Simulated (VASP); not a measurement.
# ZrPbO3 (Cmmm) in VASP: a series of runs

ZrPbO3 is run at these levels: r2SCAN; tasks: single point.

All numbers are computed with VASP 6.6.1; they aren't measurements. Logs are shortened: lines on timing, memory, paths and dates and some standing lists are left out, and cuts for length are marked.

## (1) The cell of the first run

It takes space group Cmmm (No. 65, orthorhombic). The conventional cell has a = 5.794 Å, b = 5.971 Å, c = 4.160 Å, α = 90.00°, β = 90.00°, γ = 90.00°. Zr (site symmetry mmm) has 6 O at 2.08 Å within 2.8 Å. Within 3.8 Å of Pb (site symmetry mmm) lie 12 O at 2.90 to 2.99 Å and 8 Zr at 3.57 to 3.64 Å. O (site symmetry mmm) has 2 Zr at 2.08 Å and 4 Pb at 2.90 to 2.99 Å and 8 O at 2.94 Å within 3.0 Å. O (site symmetry 2/m) has 2 Zr at 2.08 Å and 8 O at 2.90 to 2.99 Å and 4 Pb at 2.94 Å within 3.0 Å.

## (2) Single point, r2SCAN (strain +0.0300 x Voigt [0, 0, 0, 1, 0, 0])

POSCAR

```
ZrPbO3
1.0
    4.1595504344      0.0000000000      0.0000000000
    0.0000000000      4.1595504344      0.0623932565
    0.0000000000      0.0623932565      4.1595504344
Zr Pb O
1 1 3
Direct
    0.0000000000      0.0000000000      0.0000000000
    0.5000000000      0.5000000000      0.5000000000
    0.5000000000      0.0000000000      0.0000000000
    0.0000000000      0.0000000000      0.5000000000
    0.0000000000      0.5000000000      0.0000000000
```

INCAR.step1

```
SYSTEM = ZrPbO3
PREC     = Accurate       ! precision mode
ENCUT    = 520            ! plane-wave cutoff, eV
ISMEAR   = 0              ! smearing method
SIGMA    = 0.05           ! smearing width, eV
LREAL    = .False.        ! projectors in reciprocal space
LASPH    = .True.         ! aspherical terms in the spheres
NELM     = 80             ! most SCF steps
NBANDS   = 30             ! bands
GGA      = PE             ! functional
ALGO     = Normal         ! electronic algorithm
EDIFF    = 1E-4           ! SCF threshold, eV
LWAVE    = .True.         ! write WAVECAR
LCHARG   = .False.        ! write CHGCAR
```

INCAR.step2

```
SYSTEM = ZrPbO3
PREC     = Accurate       ! precision mode
ENCUT    = 520            ! plane-wave cutoff, eV
EDIFF    = 1E-7           ! SCF threshold, eV
ISMEAR   = 0              ! smearing method
SIGMA    = 0.05           ! smearing width, eV
LREAL    = .False.        ! projectors in reciprocal space
LASPH    = .True.         ! aspherical terms in the spheres
NELM     = 80             ! most SCF steps
ALGO     = Normal         ! electronic algorithm
ISIF     = 2              ! what is computed and relaxed
LWAVE    = .False.        ! write WAVECAR
LCHARG   = .False.        ! write CHGCAR
METAGGA  = R2SCAN         ! meta-GGA
LMIXTAU  = .True.       
NBANDS   = 30             ! bands
ISTART   = 1
```

KPOINTS

```
Automatic mesh
0
Gamma
  6 6 6
  0 0 0
```

Potentials or basis: VASP PAW PBE potentials, release 64 (Zr_sv, Pb_d, O).

Run with:

```
> cat potpaw_PBE.64/Zr_sv/POTCAR potpaw_PBE.64/Pb_d/POTCAR potpaw_PBE.64/O/POTCAR > POTCAR
> cp INCAR.step1 INCAR
> mpirun -np 1 vasp_std > vasp.out
> cp INCAR.step2 INCAR
> mpirun -np 1 vasp_std > vasp.out
```

OUTCAR:

```text
SYSTEM = ZrPbO3
   PREC = Accurate
   ENCUT = 520
   EDIFF = 1E-7
   ISMEAR = 0
   LREAL = .False.
   LASPH = .True.
   NELM = 80
   ISIF = 2
   METAGGA = R2SCAN
   ISTART = 1

 ion  position               nearest neighbor table
   1  0.000  0.000  0.000-   3 2.08   3 2.08   5 2.08   4 2.08   5 2.08   4 2.08   2 3.57   2 3.57
                             2 3.57   2 3.57   2 3.64   2 3.64   2 3.64   2 3.64
   2  0.500  0.500  0.500-   3 2.90   3 2.90   5 2.94   5 2.94   5 2.94   5 2.94   4 2.94   4 2.94
                             4 2.94   4 2.94   3 2.99   3 2.99   1 3.57   1 3.57   1 3.57   1 3.57
   3  0.500  0.000  0.000-   1 2.08   1 2.08   2 2.90   2 2.90   2 2.99   2 2.99
   4  0.000  0.000  0.500-   1 2.08   1 2.08   2 2.94   2 2.94   2 2.94   2 2.94
   5  0.000  0.500  0.000-   1 2.08   1 2.08   2 2.94   2 2.94   2 2.94   2 2.94

  LATTYP: Found a base centered orthorhombic cell.
 ALAT       =     5.7942552482
 B/A-ratio  =     1.0304568528
 C/A-ratio  =     0.7178749048

  Lattice vectors:

 A1 = (   0.0000000000,  -0.0623932565,  -4.1595504344)
 A2 = (   0.0000000000,   4.1595504344,   0.0623932565)
 A3 = (   4.1595504344,   0.0000000000,   0.0000000000)

Analysis of symmetry for initial positions (statically):
=====================================================================
 Subroutine PRICEL returns:
 Original cell was already a primitive cell.

 Routine SETGRP: Setting up the symmetry group for a
 base centered orthorhombic supercell.

 Subroutine GETGRP returns: Found  8 space group operations
 (whereof  8 operations were pure point group operations)
 out of a pool of  8 trial point group operations.

The static configuration has the point symmetry D_2h.

Analysis of symmetry for dynamics (positions and initial velocities):
=====================================================================
 Subroutine PRICEL returns:
 Original cell was already a primitive cell.

 Routine SETGRP: Setting up the symmetry group for a
 base centered orthorhombic supercell.

 Subroutine GETGRP returns: Found  8 space group operations
 (whereof  8 operations were pure point group operations)
 out of a pool of  8 trial point group operations.

The dynamic configuration has the point symmetry D_2h.

 Subroutine INISYM returns: Found  8 space group operations
 (whereof  8 operations are pure point group operations),
 and found     1 'primitive' translations

----------------------------------------------------------------------------------------

                                     Primitive cell

  volume of cell :      71.9518

  direct lattice vectors                    reciprocal lattice vectors
     4.159550434  0.000000000  0.000000000     0.240410596  0.000000000  0.000000000
     0.000000000  4.159550434  0.062393257     0.000000000  0.240464701 -0.003606971
     0.000000000  0.062393257  4.159550434     0.000000000 -0.003606971  0.240464701

  length of vectors
     4.159550434  4.160018358  4.160018358     0.240410596  0.240491752  0.240491752

  position of ions in fractional coordinates (direct lattice)
     0.000000000  0.000000000  0.000000000
     0.500000000  0.500000000  0.500000000
     0.500000000  0.000000000  0.000000000
     0.000000000  1.000000000  0.500000000
     0.000000000  0.500000000  1.000000000

  ion indices of the primitive-cell ions
   primitive index   ion index
                 1           1
                 2           2
                 3           3
                 4           4
                 5           5

----------------------------------------------------------------------------------------

 KPOINTS: Automatic mesh

Automatic generation of k-mesh.
 Grid dimensions read from file:
 generate k-points for:    6    6    6

 Generating k-lattice:

  Cartesian coordinates                     Fractional coordinates (reciprocal lattice)
     0.040068433  0.000000000  0.000000000     0.166666667  0.000000000  0.000000000
     0.000000000  0.040077450 -0.000601162     0.000000000  0.166666667 -0.000000000
     0.000000000 -0.000601162  0.040077450     0.000000000 -0.000000000  0.166666667

  Length of vectors
     0.040068433  0.040081959  0.040081959

  Shift w.r.t. Gamma in fractional coordinates (k-lattice)
     0.000000000  0.000000000  0.000000000

 Subroutine IBZKPT returns following result:
 ===========================================

 Found     52 irreducible k-points:

 Following reciprocal coordinates:
            Coordinates               Weight
  0.000000  0.000000  0.000000      1.000000
  0.166667  0.000000  0.000000      2.000000
  0.333333  0.000000  0.000000      2.000000
  0.500000  0.000000  0.000000      1.000000
  0.000000  0.166667  0.000000      4.000000
  0.166667  0.166667  0.000000      8.000000
[... 16 lines left out ...]
  0.333333  0.333333  0.166667      8.000000
  0.500000  0.333333  0.166667      4.000000
 [... further k-points ...]
   k-points           NKPTS =     52   k-points in BZ     NKDIM =     52   number of bands    NBANDS=     30
   number of dos      NEDOS =    301   number of ions     NIONS =      5
   total plane-waves  NPLWV =  32768
   dimension x,y,z NGX =    32 NGY =   32 NGZ =   32
   dimension x,y,z NGXF=    64 NGYF=   64 NGZF=   64
   ions per type =               1   1   3
   NGX,Y,Z   is equivalent  to a cutoff of  12.79, 12.79, 12.79 a.u.
   NGXF,Y,Z  is equivalent  to a cutoff of  25.58, 25.58, 25.58 a.u.
 SYSTEM =  ZrPbO3
   PREC   = accura    normal or accurate (medium, high low for compatibility)
   ISTART =      1    job   : 0-new  1-cont  2-samecut
   ICHARG =      0    charge: 1-file 2-atom 10-const
   ISPIN  =      1    spin polarized calculation?
   LNONCOLLINEAR =      F non collinear calculations
   LSORBIT =      F    spin-orbit coupling
   LASPH  =      T    aspherical Exc in radial PAW
   ENCUT  =  520.0 eV  38.22 Ry    6.18 a.u.   7.73  7.73  7.73*2*pi/ulx,y,z
   NELM   =     80;   NELMIN=  2; NELMDL=  0     # of ELM steps
   EDIFF  = 0.1E-06   stopping-criterion for ELM
   LREAL  =      F    real-space projection
   EDIFFG = 0.1E-05   stopping-criterion for IOM
   NSW    =      0    number of steps for IOM
   IBRION =     -1    ionic relax: 0-MD 1-quasi-New 2-CG
   NFREE  =      0    steps in history (QN), initial steepest desc. (CG)
   ISIF   =      2    stress and relaxation
   ISYM   =      2    0-nonsym 1-usesym 2-fastsym
   POTIM  = 0.5000    time-step for ionic-motion
   TEBEG  =    0.0;   TEEND  =   0.0 temperature during run
   PSTRESS=    0.0 pullay stress
   NELECT =      44.0000    total number of electrons
   NUPDOWN=      -1.0000    fix difference up-down
   EMIN   =  10.00;   EMAX   =-10.00  energy-range for DOS
   EFERMI =   0.00;   METHOD = LEGACY
   ISMEAR =     0;   SIGMA  =   0.05  broadening in eV -4-tet -1-fermi 0-gaus
   EFERMI_NEDOS =   21; number of points for ismear=-14 and -15
   IALGO  =     38    algorithm
   IMIX   =      4    mixing-type and parameters
     AMIX     =   0.40;   BMIX     =  1.00
     AMIX_MAG =   1.60;   BMIX_MAG =  1.00
  volume/ion in A,a.u.               =      14.39        97.11
  Fermi-wavevector in a.u.,A,eV,Ry     =   1.389564  2.625895 26.271330  1.930888
  Thomas-Fermi vector in A             =   2.513583
   LORBIT       =      0    0 simple, 1 ext, 2 COOP (PROOUT), +10 PAW based schemes
   METAGGA = R2SCAN    functional components
   LHFCALC =     F    Hartree Fock is set to
   AEXX    =    0.0000 exact exchange contribution
   IVDW    =     0    specifies the selected vdW correction
   LEPSILON=     F    determine dielectric tensor
   LRPA    =     F    only Hartree local field effects (RPA)
 non-spin polarized calculation
 Gauss-broadening in eV      SIGMA  =   0.05
  energy-cutoff  :      520.00
  volume of cell :       71.95
 maximum number of plane-waves:      1956
 NGX is ok and might be reduce to    32
   NGX = 15   NGY = 15   NGZ = 15

 number of electron      44.0000005 magnetization

 Free energy of the ion-electron system (eV)
  ---------------------------------------------------
  ext. energy  EPLUGINS =         0.00000000
  ---------------------------------------------------
  free energy    TOTEN  =      -110.34714297 eV

  energy without entropy =     -110.34714297  energy(sigma->0) =     -110.34714297

 E-fermi :   5.4589     XC(G=0): -11.5820

 val. band max:        5.1477901800   @ k =   0.0000   0.5000   0.5000
 cond. band min:       7.9331119651   @ k =   0.5000   0.0000   0.0000
 fundamental gap:      2.7853217851
 Fermi energy:         5.4588680608

 k-point     1 :       0.0000    0.0000    0.0000
  band No.  band energies     occupation
      1     -43.3117      2.00000
      2     -20.7840      2.00000
      3     -20.7696      2.00000
      4     -20.7533      2.00000
      5     -12.6018      2.00000
      6     -12.1878      2.00000
[... 22 lines left out ...]
     29      13.1944      0.00000
     30      13.2002      0.00000

 k-point     2 :       0.1667    0.0000    0.0000
  band No.  band energies     occupation
      1     -43.3107      2.00000
      2     -20.8540      2.00000
      3     -20.7824      2.00000
      4     -20.7516      2.00000
      5     -12.4981      2.00000
      6     -12.1488      2.00000
[... 22 lines left out ...]
     29      13.2280      0.00000
     30      14.1098      0.00000

 k-point     3 :       0.3333    0.0000    0.0000
  band No.  band energies     occupation
      1     -43.3085      2.00000
      2     -21.0137      2.00000
      3     -20.7791      2.00000
      4     -20.7483      2.00000
      5     -12.3874      2.00000
      6     -12.0860      2.00000
[... 22 lines left out ...]
     29      13.2778      0.00000
     30      15.4503      0.00000

 k-point     4 :       0.5000    0.0000    0.0000
  band No.  band energies     occupation
      1     -43.3074      2.00000
      2     -21.0894      2.00000
      3     -20.7774      2.00000
      4     -20.7466      2.00000
      5     -12.3484      2.00000
      6     -12.0507      2.00000
[... 616 lines left out ...]
     29      14.5775      0.00000
     30      16.0233      0.00000

 k-point    23 :       0.3333    0.3333    0.1667
  band No.  band energies     occupation
      1     -43.3043      2.00000
      2     -21.0051      2.00000
      3     -21.0028      2.00000
      4     -20.8409      2.00000
      5     -12.0569      2.00000
      6     -11.5144      2.00000
[... 22 lines left out ...]
     29      15.1888      0.00000
     30      16.9770      0.00000

 k-point    24 :       0.5000    0.3333    0.1667
  band No.  band energies     occupation
      1     -43.3032      2.00000
      2     -21.0796      2.00000
      3     -21.0011      2.00000
      4     -20.8390      2.00000
      5     -12.0742      2.00000
      6     -11.4677      2.00000
[... 22 lines left out ...]
     29      15.2024      0.00000
     30      17.5509      0.00000

 [... further k-points ...]

------------------------ aborting loop because EDIFF is reached ----------------------------------------

  FORCE on cell =-STRESS in cart. coord.  units (eV):
  Direction    XX          YY          ZZ          XY          YZ          ZX
  --------------------------------------------------------------------------------------
  -------------------------------------------------------------------------------------
  Total        0.1248816      0.1204759      0.1204759      0.0000000     -0.9405339      0.0000000
  in kB        2.7807854      2.6826825      2.6826825      0.0000000    -20.9432269      0.0000000
  external PRESSURE =       2.7153835 kB  Pullay stress =       0.0000000 kB

 VOLUME and BASIS-vectors are now :
 -----------------------------------------------------------------------------
  energy-cutoff  :      520.00
  volume of cell :       71.95
      direct lattice vectors                 reciprocal lattice vectors
     4.159550434  0.000000000  0.000000000     0.240410596  0.000000000  0.000000000
     0.000000000  4.159550434  0.062393257     0.000000000  0.240464701 -0.003606971
     0.000000000  0.062393257  4.159550434     0.000000000 -0.003606971  0.240464701

 POSITION                                       TOTAL-FORCE (eV/Angst)
 -----------------------------------------------------------------------------------
      0.00000      0.00000      0.00000         0.000000      0.000000     -0.000000
      2.07978      2.11097      2.11097         0.000000     -0.000000     -0.000000
      2.07978      0.00000      0.00000         0.000000      0.000000      0.000000
      0.00000      0.03120      2.07978         0.000000      0.000000     -0.000000
      0.00000      2.07978      0.03120         0.000000      0.000000     -0.000000
 -----------------------------------------------------------------------------------
    total drift:                                0.000000      0.000000     -0.000000

  FREE ENERGIE OF THE ION-ELECTRON SYSTEM (eV)
  ---------------------------------------------------
  free  energy   TOTEN  =      -110.3471429655 eV

  energy  without entropy=     -110.3471429655  energy(sigma->0) =     -110.34714297
```

Run time: 3.9 min. Hardware: 1 thread of Intel Xeon Platinum 8259CL at 2.50GHz (Skylake/Cascade Lake), shared host; peak memory 0.26 GiB.

What came out:

```yaml
Free_energy: -110.3471 eV
Pressure: 0.3 GPa
Band_gap_on_the_k_mesh: 2.79 eV (least direct gap 2.84 eV)
```

Stress tensor (GPa, compression positive):
```
 0.28  0.00  0.00
 0.00  0.27 -2.09
 0.00 -2.09  0.27
```

Levels at points of the mesh, in eV from the valence-band top:
```csv
k point,band 20,band 21,band 22,band 23,band 24,band 25
"(0.00, 0.00, 0.00)",-0.49,-0.47,-0.42,4.17,4.21,4.26
"(0.50, 0.00, 0.00)",-0.57,-0.42,-0.05,2.79,4.31,5.50
"(0.00, 0.50, 0.00)",-0.51,-0.50,-0.05,2.83,4.24,5.55
"(0.50, 0.50, 0.00)",-1.58,-0.85,-0.01,4.81,4.87,4.88
"(0.00, 0.50, 0.50)",-1.60,-0.86,0.00,4.76,4.81,5.01
"(0.50, 0.50, 0.50)",-0.06,-0.02,-0.02,6.00,6.13,6.28
```

Caveat: the cell differs from its parent crystal (strain +0.0300 x Voigt [0, 0, 0, 1, 0, 0]); the PAW data sets were made with another functional, which shifts forces and pressure a little; spin-orbit coupling is left out, which moves the levels of the heavy elements.

## (3) Single point, r2SCAN (strain -0.0200 x Voigt [0, 0, 0, 1, 0, 0])

Edit POSCAR of step 2 so:

```diff
@@ -3,4 +3,4 @@
     4.1595504344      0.0000000000      0.0000000000
-    0.0000000000      4.1595504344      0.0623932565
-    0.0000000000      0.0623932565      4.1595504344
+    0.0000000000      4.1595504344     -0.0415955043
+    0.0000000000     -0.0415955043      4.1595504344
 Zr Pb O
```

INCAR.step1

```
PREC = Accurate
ENCUT = 520
ISMEAR = 0
SIGMA = 0.05
LREAL = F
LASPH = T
NELM = 80
NBANDS = 30
GGA = PE
ALGO = Normal
EDIFF = 1E-4
LWAVE = T
LCHARG = F
```

INCAR.step2

```
PREC = Accurate
ENCUT = 520
EDIFF = 1E-6
ISMEAR = 0
SIGMA = 0.05
LREAL = F
LASPH = T
NELM = 80
ALGO = Normal
ISIF = 2
LWAVE = F
LCHARG = F
METAGGA = R2SCAN
LMIXTAU = T
NBANDS = 30
ISTART = 1
```

KPOINTS

```
regular mesh
0
Gamma
  6 6 6
```

Potentials or basis: VASP PAW PBE potentials, release 64 (Zr_sv, Pb_d, O).

Run with:

```
> cat potpaw_PBE.64/Zr_sv/POTCAR potpaw_PBE.64/Pb_d/POTCAR potpaw_PBE.64/O/POTCAR > POTCAR
> cp INCAR.step1 INCAR
> mpirun -np 1 vasp_std > vasp.out
> cp INCAR.step2 INCAR
> mpirun -np 1 vasp_std > vasp.out
```

Wall time 3.2 min (1 thread of Intel Xeon Platinum 8259CL at 2.50GHz (Skylake/Cascade Lake), shared host); peak memory 0.26 GiB.

It converged, with:

- Free energy: -110.3549 eV
- Pressure: 0.3 GPa
- Band gap on the k mesh: 2.82 eV (least direct gap 2.86 eV)

Stress tensor (GPa, compression positive):
```
0.28 0.00 0.00
0.00 0.27 1.39
0.00 1.39 0.27
```

Levels at points of the mesh, in eV from the valence-band top:
| k point | band 20 | band 21 | band 22 | band 23 | band 24 | band 25 |
| --- | --- | --- | --- | --- | --- | --- |
| (0.00, 0.00, 0.00) | -0.48 | -0.46 | -0.43 | 4.20 | 4.22 | 4.25 |
| (0.50, 0.00, 0.00) | -0.54 | -0.44 | -0.05 | 2.82 | 4.29 | 5.53 |
| (0.00, 0.50, 0.00) | -0.50 | -0.50 | -0.04 | 2.84 | 4.26 | 5.56 |
| (0.50, 0.50, 0.00) | -1.58 | -0.84 | -0.01 | 4.82 | 4.88 | 4.89 |
| (0.00, 0.50, 0.50) | -1.59 | -0.85 | 0.00 | 4.80 | 4.82 | 4.97 |
| (0.50, 0.50, 0.50) | -0.04 | -0.02 | -0.02 | 6.05 | 6.14 | 6.24 |

Caveat: the cell differs from its parent crystal (strain -0.0200 x Voigt [0, 0, 0, 1, 0, 0]); the PAW data sets were made with another functional, which shifts forces and pressure a little; spin-orbit coupling is left out, which moves the levels of the heavy elements. A k mesh can miss the band edges.

[end of part 1 of 2]
